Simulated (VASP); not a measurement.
# Pt8S15 (a cell with a defect) in VASP: single point with HSE06

Aim: the single point of Pt8S15 (a cell with a defect) with HSE06.

All numbers are computed with VASP 6.6.1; they aren't measurements. Logs are shortened: lines on timing, memory, paths and dates and some standing lists are left out, and cuts for length are marked.

## Step 1: The cell of the first run

The cell holds a defect, 23 atoms: a = 7.142 Å, b = 7.142 Å, c = 9.541 Å, α = 90.00°, β = 90.00°, γ = 120.00°.

## Step 2: Single point, HSE06

Input file POSCAR:

```
Pt8S15
1.0
    7.1418453620      0.0000000000      0.0000000000
   -3.5709226810      6.1850195134      0.0000000000
    0.0000000000      0.0000000000      9.5411745428
Pt S
8 15
Direct
   -0.0005432168      0.0004269881     -0.0006708135
   -0.0002370893      0.0002812728      0.5009473801
   -0.0006285072      0.5003812701      0.0012531121
    0.0044870500      0.5026669380      0.5020400519
    0.4994925573      0.0004955463      0.0012533230
    0.4973667654     -0.0044815328      0.5020241581
    0.4995014856      0.5003837135      0.0012412976
    0.4974038358      0.5026551767      0.5020043555
    0.3337746151      0.1672913871      0.3829395886
    0.1655638834      0.3326208753      0.1190358249
    0.3351283130      0.1682439474      0.8831444596
    0.1711222520      0.3429700721      0.6139632833
    0.1655483577      0.8343291516      0.1190504653
    0.3327798183      0.6670752050      0.8856654272
    0.1710852762      0.8289475564      0.6139770181
    0.8327617087      0.1672912786      0.3829300690
    0.6661168715      0.3337465161      0.1170089484
    0.8316040199      0.1682667318      0.8831385073
    0.6664025321      0.3335911292      0.5991350885
    0.8327595787      0.6662693134      0.3829414302
    0.6672629176      0.8343187670      0.1190332352
    0.8316442843      0.6647659201      0.8831414059
    0.6570768925      0.8289094699      0.6139517078
```

Input file INCAR.step1:

```
SYSTEM = Pt8S15
ALGO = Normal
EDIFF = 1E-5
ENCUT = 520
GGA = PE
ISIF = 2
ISMEAR = -1
LASPH = .True.
LCHARG = .False.
LREAL = Auto
LUSENCCL = .False.
LWAVE = .True.
NBANDS = 102
NELECT = 168.0
NELM = 100
PREC = Accurate
SIGMA = 0.01
```

Input file INCAR.step2:

```
SYSTEM = Pt8S15
ALGO = Normal
EDIFF = 1E-6
ENCUT = 520
GGA = PE
HFSCREEN = 0.2079
ISIF = 2
ISMEAR = -1
ISTART = 1
LASPH = .True.
LCHARG = .False.
LHFCALC = .True.
LREAL = Auto
LUSENCCL = .False.
LWAVE = .False.
NBANDS = 102
NELECT = 168.0
NELM = 100
PREC = Accurate
PRECFOCK = Fast
SIGMA = 0.01
```

Input file KPOINTS:

```
k-points
0
Gamma
  1 1 1
  0 0 0
```

Potentials or basis: VASP PAW PBE potentials, release 64 (Pt, S).

Launch:

```console
cat potpaw_PBE.64/Pt/POTCAR potpaw_PBE.64/S/POTCAR > POTCAR
cp INCAR.step1 INCAR
mpirun -np 1 vasp_gam > vasp.out
cp INCAR.step2 INCAR
mpirun -np 1 vasp_gam > vasp.out
```

OUTCAR:

```text
SYSTEM = Pt8S15
   EDIFF = 1E-6
   ENCUT = 520
   GGA = PE
   HFSCREEN = 0.2079
   ISIF = 2
   ISMEAR = -1
   ISTART = 1
   LASPH = .True.
   LHFCALC = .True.
   LREAL = Auto
   NELECT = 168.0
   NELM = 100
   PREC = Accurate
   PRECFOCK = Fast

 ion  position               nearest neighbor table
   1  0.999  0.000  0.999-  21 2.35  10 2.35  13 2.35  22 2.35  11 2.35  18 2.35
   2  1.000  0.000  0.501-  20 2.35   9 2.35  16 2.35  15 2.38  23 2.38  12 2.38
   3  0.999  0.500  0.001-  17 2.34  14 2.34  22 2.34  18 2.34  10 2.35  13 2.35
   4  0.004  0.503  0.502-  15 2.28  12 2.28  19 2.29  20 2.37  16 2.37
   5  0.499  0.000  0.001-  17 2.34  14 2.34  11 2.34  18 2.34  21 2.35  13 2.35
   6  0.497  0.996  0.502-  15 2.28  23 2.28  19 2.29   9 2.37  16 2.37
   7  0.500  0.500  0.001-  17 2.34  14 2.34  11 2.34  22 2.34  21 2.35  10 2.35
   8  0.497  0.503  0.502-  23 2.28  12 2.28  19 2.29  20 2.37   9 2.37
   9  0.334  0.167  0.383-   2 2.35   8 2.37   6 2.37
  10  0.166  0.333  0.119-   1 2.35   7 2.35   3 2.35
  11  0.335  0.168  0.883-   5 2.34   7 2.34   1 2.35
  12  0.171  0.343  0.614-   8 2.28   4 2.28   2 2.38
  13  0.166  0.834  0.119-   1 2.35   5 2.35   3 2.35
  14  0.333  0.667  0.886-   7 2.34   3 2.34   5 2.34
  15  0.171  0.829  0.614-   4 2.28   6 2.28   2 2.38
  16  0.833  0.167  0.383-   2 2.35   4 2.37   6 2.37
  17  0.666  0.334  0.117-   5 2.34   3 2.34   7 2.34
  18  0.832  0.168  0.883-   5 2.34   3 2.34   1 2.35
  19  0.666  0.334  0.599-   6 2.29   4 2.29   8 2.29
  20  0.833  0.666  0.383-   2 2.35   8 2.37   4 2.37
  21  0.667  0.834  0.119-   1 2.35   7 2.35   5 2.35
  22  0.832  0.665  0.883-   3 2.34   7 2.34   1 2.35
  23  0.657  0.829  0.614-   8 2.28   6 2.28   2 2.38

  LATTYP: Found a hexagonal cell.
 ALAT       =     7.1418453620
 C/A-ratio  =     1.3359536729

  Lattice vectors:

 A1 = (   7.1418453620,   0.0000000000,   0.0000000000)
 A2 = (  -3.5709226810,   6.1850195134,   0.0000000000)
 A3 = (   0.0000000000,   0.0000000000,   9.5411745428)

Analysis of symmetry for initial positions (statically):
=====================================================================
 Subroutine PRICEL returns:
 Original cell was already a primitive cell.

 Routine SETGRP: Setting up the symmetry group for a
 hexagonal supercell.

 Subroutine GETGRP returns: Found  1 space group operations
 (whereof  1 operations were pure point group operations)
 out of a pool of 24 trial point group operations.

The static configuration has the point symmetry C_1 .

Analysis of symmetry for dynamics (positions and initial velocities):
=====================================================================
 Subroutine PRICEL returns:
 Original cell was already a primitive cell.

 Routine SETGRP: Setting up the symmetry group for a
 hexagonal supercell.

 Subroutine GETGRP returns: Found  1 space group operations
 (whereof  1 operations were pure point group operations)
 out of a pool of 24 trial point group operations.

The dynamic configuration has the point symmetry C_1 .

 Subroutine INISYM returns: Found  1 space group operations
 (whereof  1 operations are pure point group operations),
 and found     1 'primitive' translations

----------------------------------------------------------------------------------------

                                     Primitive cell

  volume of cell :     421.4571

  direct lattice vectors                    reciprocal lattice vectors
     7.141845362  0.000000000  0.000000000     0.140019834  0.080840489 -0.000000000
    -3.570922681  6.185019513  0.000000000     0.000000000  0.161680977  0.000000000
     0.000000000  0.000000000  9.541174543     0.000000000 -0.000000000  0.104808899

  length of vectors
     7.141845362  7.141845362  9.541174543     0.161680977  0.161680977  0.104808899

  position of ions in fractional coordinates (direct lattice)
     0.999456783  0.000426988  0.999329186
     0.999762911  0.000281273  0.500947380
     0.999371493  0.500381270  0.001253112
     0.004487050  0.502666938  0.502040052
     0.499492557  0.000495546  0.001253323
     0.497366765  0.995518467  0.502024158
[... 15 lines left out ...]
     0.831644284  0.664765920  0.883141406
     0.657076893  0.828909470  0.613951708

  ion indices of the primitive-cell ions
   primitive index   ion index
                 1           1
                 2           2
                 3           3
                 4           4
                 5           5
                 6           6
[... 15 lines left out ...]
                22          22
                23          23

----------------------------------------------------------------------------------------

 KPOINTS: k-points

Automatic generation of k-mesh.
 Grid dimensions read from file:
 generate k-points for:    1    1    1

 Generating k-lattice:

  Cartesian coordinates                     Fractional coordinates (reciprocal lattice)
     0.140019834  0.080840489 -0.000000000     1.000000000  0.000000000  0.000000000
     0.000000000  0.161680977  0.000000000     0.000000000  1.000000000  0.000000000
     0.000000000 -0.000000000  0.104808899     0.000000000  0.000000000  1.000000000

  Length of vectors
     0.161680977  0.161680977  0.104808899

  Shift w.r.t. Gamma in fractional coordinates (k-lattice)
     0.000000000  0.000000000  0.000000000

 Subroutine IBZKPT returns following result:
 ===========================================

 Found      1 irreducible k-points:

 Following reciprocal coordinates:
            Coordinates               Weight
  0.000000  0.000000  0.000000      1.000000
   k-points           NKPTS =      1   k-points in BZ     NKDIM =      1   number of bands    NBANDS=    102
   number of dos      NEDOS =    301   number of ions     NIONS =     23
   total plane-waves  NPLWV = 209952
   dimension x,y,z NGX =    54 NGY =   54 NGZ =   72
   dimension x,y,z NGXF=   108 NGYF=  108 NGZF=  144
   ions per type =               8  15
   NGX,Y,Z   is equivalent  to a cutoff of  12.57, 12.57, 12.55 a.u.
   NGXF,Y,Z  is equivalent  to a cutoff of  25.14, 25.14, 25.09 a.u.
 SYSTEM =  Pt8S15
   PREC   = accura    normal or accurate (medium, high low for compatibility)
   ISTART =      1    job   : 0-new  1-cont  2-samecut
   ICHARG =      0    charge: 1-file 2-atom 10-const
   ISPIN  =      1    spin polarized calculation?
   LNONCOLLINEAR =      F non collinear calculations
   LSORBIT =      F    spin-orbit coupling
   LASPH  =      T    aspherical Exc in radial PAW
   ENCUT  =  520.0 eV  38.22 Ry    6.18 a.u.  13.28 13.28 17.74*2*pi/ulx,y,z
   NELM   =    100;   NELMIN=  2; NELMDL=  0     # of ELM steps
   EDIFF  = 0.1E-05   stopping-criterion for ELM
   LREAL  =      T    real-space projection
   EDIFFG = 0.1E-04   stopping-criterion for IOM
   NSW    =      0    number of steps for IOM
   IBRION =     -1    ionic relax: 0-MD 1-quasi-New 2-CG
   NFREE  =      0    steps in history (QN), initial steepest desc. (CG)
   ISIF   =      2    stress and relaxation
   ISYM   =      3    0-nonsym 1-usesym 2-fastsym
   POTIM  = 0.5000    time-step for ionic-motion
   TEBEG  =    0.0;   TEEND  =   0.0 temperature during run
   PSTRESS=    0.0 pullay stress
   NELECT =     168.0000    total number of electrons
   NUPDOWN=      -1.0000    fix difference up-down
   EMIN   =  10.00;   EMAX   =-10.00  energy-range for DOS
   EFERMI =   0.00;   METHOD = LEGACY
   ISMEAR =    -1;   SIGMA  =   0.01  broadening in eV -4-tet -1-fermi 0-gaus
   EFERMI_NEDOS =   21; number of points for ismear=-14 and -15
   IALGO  =     38    algorithm
   IMIX   =      1    mixing-type and parameters
     AMIX     =   0.40;   BMIX     =  1.00
     AMIX_MAG =   1.60;   BMIX_MAG =  1.00
  volume/ion in A,a.u.               =      18.32       123.66
  Fermi-wavevector in a.u.,A,eV,Ry     =   1.204833  2.276804 19.750520  1.451622
  Thomas-Fermi vector in A             =   2.340547
   LORBIT       =      0    0 simple, 1 ext, 2 COOP (PROOUT), +10 PAW based schemes
   GGA     = PE    functional components
   LHFCALC =     T    Hartree Fock is set to
   PRECFOCK=fast      Normal, Fast or Accurate (Low or Medium for compatibility)
   ENCUT4O =  -1.0   cutoff for four orbital integrals eV
   NKREDX  =     1    reduce k-point grid by
   NKREDY  =     1    reduce k-point grid by
   NKREDZ  =     1    reduce k-point grid by
   AEXX    =    0.2500 exact exchange contribution
   HFSCREEN=    0.2079 screening length (either q_TF or 0.3 A-1)
   HFSCREENC=   0.2079 screening length for correlation (either q_TF or 0.3 A-1)
   ENCUTFOCK=  -1.0 apply spherical cutoff to Coloumb kernel
   IVDW    =     0    specifies the selected vdW correction
   LEPSILON=     F    determine dielectric tensor
   LRPA    =     F    only Hartree local field effects (RPA)
 non-spin polarized calculation
  energy-cutoff  :      520.00
  volume of cell :      421.46
 maximum number of plane-waves:      5661
 NGX is ok and might be reduce to    54
  NGX = 28; NGY = 28; NGZ = 40

 number of electron     168.0000007 magnetization

 Free energy of the ion-electron system (eV)
  ---------------------------------------------------
  ext. energy  EPLUGINS =         0.00000000
  ---------------------------------------------------
  free energy    TOTEN  =      -162.36341509 eV

  energy without entropy =     -162.36341509  energy(sigma->0) =     -162.36341509

 E-fermi :   5.4578     XC(G=0):  -8.6997

 val. band max:        5.2052890419   @ k =   0.0000   0.0000   0.0000
 cond. band min:       6.8851723502   @ k =   0.0000   0.0000   0.0000
 fundamental gap:      1.6798833082
 Fermi energy:         5.4577708162

 k-point     1 :       0.0000    0.0000    0.0000
  band No.  band energies     occupation
      1     -11.1092      2.00000
      2     -10.5148      2.00000
      3      -9.5527      2.00000
      4      -8.9780      2.00000
      5      -8.9778      2.00000
      6      -8.6359      2.00000
[... 88 lines left out ...]
     95       9.5073      0.00000
     96       9.7310      0.00000
 [bands above 96 left out]

------------------------ aborting loop because EDIFF is reached ----------------------------------------

  FORCE on cell =-STRESS in cart. coord.  units (eV):
  Direction    XX          YY          ZZ          XY          YZ          ZX
  --------------------------------------------------------------------------------------
  -------------------------------------------------------------------------------------
  Total      -32.5161011    -32.5466434    -14.8727172     -0.0329906      0.0082220     -0.0117208
  in kB     -123.6105931   -123.7267004    -56.5389247     -0.1254146      0.0312561     -0.0445569
  external PRESSURE =    -101.2920727 kB  Pullay stress =       0.0000000 kB

 VOLUME and BASIS-vectors are now :
 -----------------------------------------------------------------------------
  energy-cutoff  :      520.00
  volume of cell :      421.46
      direct lattice vectors                 reciprocal lattice vectors
     7.141845362  0.000000000  0.000000000     0.140019834  0.080840489 -0.000000000
    -3.570922681  6.185019513  0.000000000     0.000000000  0.161680977  0.000000000
     0.000000000  0.000000000  9.541174543     0.000000000 -0.000000000  0.104808899

 POSITION                                       TOTAL-FORCE (eV/Angst)
 -----------------------------------------------------------------------------------
      7.13644      0.00264      9.53477        -0.001154      0.000215      0.037155
      7.13915      0.00174      4.77963        -0.000088      0.000975     -0.038300
      5.35053      3.09487      0.01196        -0.021487     -0.011375      0.019578
     -1.76294      3.10900      4.79005        -0.058560     -0.036464     -0.000465
      3.56553      0.00306      0.01196        -0.001375      0.024433      0.018971
     -0.00280      6.15730      4.78990         0.001461      0.070457      0.000014
[... 15 lines left out ...]
      3.56565      4.11159      8.42621         0.000720     -0.018818      0.127382
      1.73277      5.12682      5.85782         0.042009      0.027297     -0.104040
 -----------------------------------------------------------------------------------
    total drift:                               -0.009601      0.006568      0.003151

  FREE ENERGIE OF THE ION-ELECTRON SYSTEM (eV)
  ---------------------------------------------------
  free  energy   TOTEN  =      -162.3634150853 eV

  energy  without entropy=     -162.3634150853  energy(sigma->0) =     -162.36341509
```

It took 3.4 min on 1 × NVIDIA H100 80GB with 1 thread of AMD EPYC 7R13 (Zen 3), shared host; peak memory 1.4 GiB.

What came out:

```
Free energy   : -162.3634 eV
Largest force : 0.155 eV/Å
```

Forces in eV/Å, atoms in the order of the input:
```
Pt  -0.001  0.000  0.037
Pt   0.000  0.001 -0.038
Pt  -0.021 -0.011  0.020
Pt  -0.059 -0.036  0.000
Pt  -0.001  0.024  0.019
Pt   0.001  0.070  0.000
Pt   0.020 -0.012  0.019
Pt   0.057 -0.034  0.004
S   -0.020 -0.014  0.133
S    0.000  0.023 -0.117
S    0.016  0.008  0.127
S   -0.002 -0.050 -0.106
S    0.022 -0.013 -0.119
S    0.001  0.001  0.125
S   -0.043  0.025 -0.105
S    0.019 -0.011  0.135
S    0.000  0.001 -0.146
S   -0.013  0.008  0.128
S    0.001  0.000 -0.155
S    0.001  0.024  0.133
S   -0.021 -0.012 -0.116
S    0.001 -0.019  0.127
S    0.042  0.027 -0.104
```

Levels at points of the mesh, in eV from the Fermi level:
| k point | band 81 | band 82 | band 83 | band 84 | band 85 | band 86 | band 87 | band 88 |
| --- | --- | --- | --- | --- | --- | --- | --- | --- |
| (0.00, 0.00, 0.00) | -0.46 | -0.46 | -0.44 | -0.25 | 1.43 | 2.18 | 2.18 | 3.28 |

Caveat: the k points lie up to 1.02 Å⁻¹ apart, too coarse for converged energies, forces and pressures; the cell carries a net charge on a neutralising background, which shifts energy and pressure; the cell is charged against a uniform background, so pressure and absolute levels hang on convention; the PAW data sets were made with another functional, which shifts forces and pressure a little; spin-orbit coupling is left out, which moves the levels of the heavy elements.
